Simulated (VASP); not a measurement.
Shape and ions are relaxed at each volume.

Energy against volume of ZnO (wurtzite). Method: revTPSS meta-GGA, VASP's PBE PAW potentials (set 64) (plane waves; VASP).

```
V (Å³/atom)  E (eV/atom)
-----------  -----------
11.236          -2.65627
11.595          -2.67644
11.953          -2.68518
12.312          -2.68428
12.671          -2.67525
```

**Question.** Fit a third-order Birch-Murnaghan equation of state.

**Answer.** 
```json
{
  "volume_per_atom": "12.09 Å^3/atom",
  "bulk_modulus": "136 GPa",
  "pressure_derivative_of_the_bulk_modulus": "4.72"
}
```

Measured: bulk modulus 143 GPa (computed value off by -5.2 %), as given by Cormac Toher et al., Physical Review Materials (2017), arXiv:1611.05714. The calculation is for a static lattice, while the measured bulk modulus holds thermal and zero-point effects. These normally soften a crystal, so they don't explain why the computed value is the lower one.

The compound is ZnO in the wurtzite structure. It was relaxed first.
